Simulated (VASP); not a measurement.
CdSnAs2, 8 atoms in the cell. The structure is tetragonal, space group I-42d (No. 122). The conventional cell has a = 6.146 Å, b = 6.146 Å, c = 12.042 Å, α = 90.00°, β = 90.00°, γ = 90.00°. Around Cd (site symmetry -4) lie 4 As at 2.66 Å. Around Sn (site symmetry -4) lie 4 As at 2.63 Å. As (site symmetry 2) is surrounded by 2 Sn at 2.63 Å and 2 Cd at 2.66 Å. The cell is a database's computed one.

* Program: VASP 6.6.1
* Task: relaxation of cell and atoms
* Functional: r2SCAN
* Potentials or basis: VASP PAW PBE potentials, release 64 (Cd, Sn_d, As)
* Cutoff: 600 eV
* k mesh: 8 × 8 × 8
* Occupations: gaussian, width 0.03 eV
* Spin: no spin polarisation
* Further INCAR settings: ALGO = Normal; EDIFF = 1e-06; IBRION = 2; EDIFFG = -0.01; NSW = 90; ISIF = 3

Potentials or basis: VASP PAW PBE potentials, release 64 (Cd, Sn_d, As).

Command:

```bash
$ cat potpaw_PBE.64/Cd/POTCAR potpaw_PBE.64/Sn_d/POTCAR potpaw_PBE.64/As/POTCAR > POTCAR
$ mpirun -np 2 vasp_std > vasp.out
```

Hardware: 2 MPI ranks on Intel(R) Xeon(R) Platinum 8375C CPU @ 2.90GHz (Ice Lake), with other jobs on the host.

Problem. How long does it take, and how much memory?

Solution. It took 36 min on 2 MPI ranks on Intel(R) Xeon(R) Platinum 8375C CPU @ 2.90GHz (Ice Lake), with other jobs on the host, peak memory 0.98 GiB a rank. Counts: scf iterations 22, k points 59, ion steps 1.
